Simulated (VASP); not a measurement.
# Settings for CdS: quasiparticle self-consistent GW0 on PBE

CdS, F-43m (no. 216), 2 atoms in the cell. PBE, GW; PAW potentials Cd_GW, S_GW (PBE set). VASP 6.6.1.

Wanted: quasiparticle gap at the zone centre within 0.1 eV; correction of the gap between the band edges on the mesh within 0.1 eV.

GW scheme: QSGW0; Orbital cutoff (eV): 300; Frequency points: 96.

Correction of the gap between the band edges on the mesh: the quasiparticle gap less the starting one, each between the band edges on the mesh, wherever they lie.

POSCAR:
```
CdS
1.0
    0.0000000000      2.9165000000      2.9165000000
    2.9165000000      0.0000000000      2.9165000000
    2.9165000000      2.9165000000      0.0000000000
Cd S
1 1
Direct
    0.0000000000      0.0000000000      0.0000000000
    0.7500000000      0.7500000000      0.7500000000
```

The series start from Iterations: 4; Levels updated: filled + 8; Response cutoff (eV): 130; Band count (at most all that the basis holds): filled + 0.8 x plane waves under ENCUTGW; k mesh: 2 2 2. Each series keeps the choices made before it, and each single choice may use up half of a tolerance. Times cover all steps of a run.

## Iterations

| Iterations | Quasiparticle gap at the zone centre (eV) | Correction of the gap between the band edges on the mesh (eV) | Time (s) |
|---|---|---|---|
| 1 | 1.38 | 0.40 | 23 |
| 2 | 1.55 | 0.57 | 30 |
| 3 | 1.62 | 0.64 | 38 |
| 4 | 1.67 | 0.69 | 54 |
| 6 (reference) | 1.70 | 0.72 | 68 |

## Levels updated

| Levels updated | Quasiparticle gap at the zone centre (eV) | Correction of the gap between the band edges on the mesh (eV) | Time (s) |
|---|---|---|---|
| filled + 2 | 1.67 | 0.69 | 36 |
| filled + 4 | 1.66 | 0.68 | 33 |
| filled + 8 | 1.67 | 0.69 | 54 |
| filled + 16 | 1.75 | 0.77 | 45 |
| filled + 32 (reference) | 1.77 | 0.79 | 56 |

## Response cutoff (eV)

| Response cutoff (eV) | Quasiparticle gap at the zone centre (eV) | Correction of the gap between the band edges on the mesh (eV) | Time (s) |
|---|---|---|---|
| 50 | 1.56 | 0.58 | 22 |
| 100 | 1.75 | 0.77 | 36 |
| 130 | 1.75 | 0.77 | 45 |
| 150 | 1.76 | 0.78 | 55 |
| 200 (reference) | 1.75 | 0.77 | 104 |

## Band count (at most all that the basis holds)

| Band count (at most all that the basis holds) | Quasiparticle gap at the zone centre (eV) | Correction of the gap between the band edges on the mesh (eV) | Time (s) |
|---|---|---|---|
| filled + 0.15 x plane waves under ENCUTGW | 1.76 | 0.78 | 24 |
| filled + 0.4 x plane waves under ENCUTGW | 1.66 | 0.68 | 30 |
| filled + 0.8 x plane waves under ENCUTGW | 1.75 | 0.77 | 36 |
| filled + 1.5 x plane waves under ENCUTGW | 1.73 | 0.75 | 55 |
| filled + 2.0 x plane waves under ENCUTGW (reference) | 1.74 | 0.76 | 62 |

## k mesh

| k mesh | Quasiparticle gap at the zone centre (eV) | Correction of the gap between the band edges on the mesh (eV) | Time (s) |
|---|---|---|---|
| 2 2 2 | 1.75 | 0.77 | 36 |
| 4 4 4 (reference) | 2.18 | 1.05 | 464 |

## Question

The rows run from the loosest to the tightest. For each series: choose the loosest value from which every tighter one stays within half of the tolerance.

## Answer

- Iterations: 4
- Levels updated: filled + 16
- Response cutoff (eV): 100
- Band count (at most all that the basis holds): filled + 0.8 x plane waves under ENCUTGW
- k mesh: 4 4 4, the tightest run, since the next looser one is off by more than half of the tolerance (convergence isn't shown beyond it)

A joint check of all choices isn't shown.

## The input

INCAR.step1:
```
  PREC = Accurate
  ENCUT = 300
  ISMEAR = 0
  SIGMA = 0.05
  LASPH = True
  LREAL = False
  GGA = PE
  ALGO = Normal
  EDIFF = 1E-8
  NELM = 150
  LWAVE = True
  LCHARG = False
```

INCAR.step2, as INCAR.step1 but for:
```
- ALGO = Normal
- NELM = 150
+ ALGO = Exact
+ NELM = 1
+ ISTART = 1
+ NBANDS = 96
+ LOPTICS = True
```

INCAR.step3:
```
  PREC = Accurate
  ENCUT = 300
  ISMEAR = 0
  SIGMA = 0.05
  LASPH = True
  LREAL = False
  GGA = PE
  ALGO = QPGW0
  NBANDS = 96
  NBANDSGW = 25
  ENCUTGW = 100
  NOMEGA = 96
  PRECFOCK = Fast
  ISTART = 1
  LWAVE = False
  LCHARG = False
  NELMGW = 4
  OMEGAMAX = 20
```

KPOINTS:
```
Automatic mesh
0
Gamma
  4 4 4
  0 0 0
```

Commands (each step's output is kept before the next begins):
```
cat potpaw_PBE.64/Cd_GW/POTCAR potpaw_PBE.64/S_GW/POTCAR > POTCAR
cp INCAR.step1 INCAR
mpirun -np 4 vasp_std > vasp.out
cp INCAR.step2 INCAR
mpirun -np 4 vasp_std > vasp.out
cp INCAR.step3 INCAR
mpirun -np 4 vasp_std > vasp.out
```

Limits: the gap still moves by 0.07 eV in the last iteration.

The chosen input took VASP 6.6.1 464 s on 4 cores (Intel Xeon Platinum 8375C @ 2.90GHz (Ice Lake)), a shared host.

## An input that fails: no orbitals written

It runs to its end, but against the unchanged starting input it is off by 0.22 eV in the quasiparticle gap at the zone centre, 0.22 eV in the correction of the gap between the band edges on the mesh.

Changes against the starting input:
```
(step 2)
- LWAVE = True
+ LWAVE = False
```
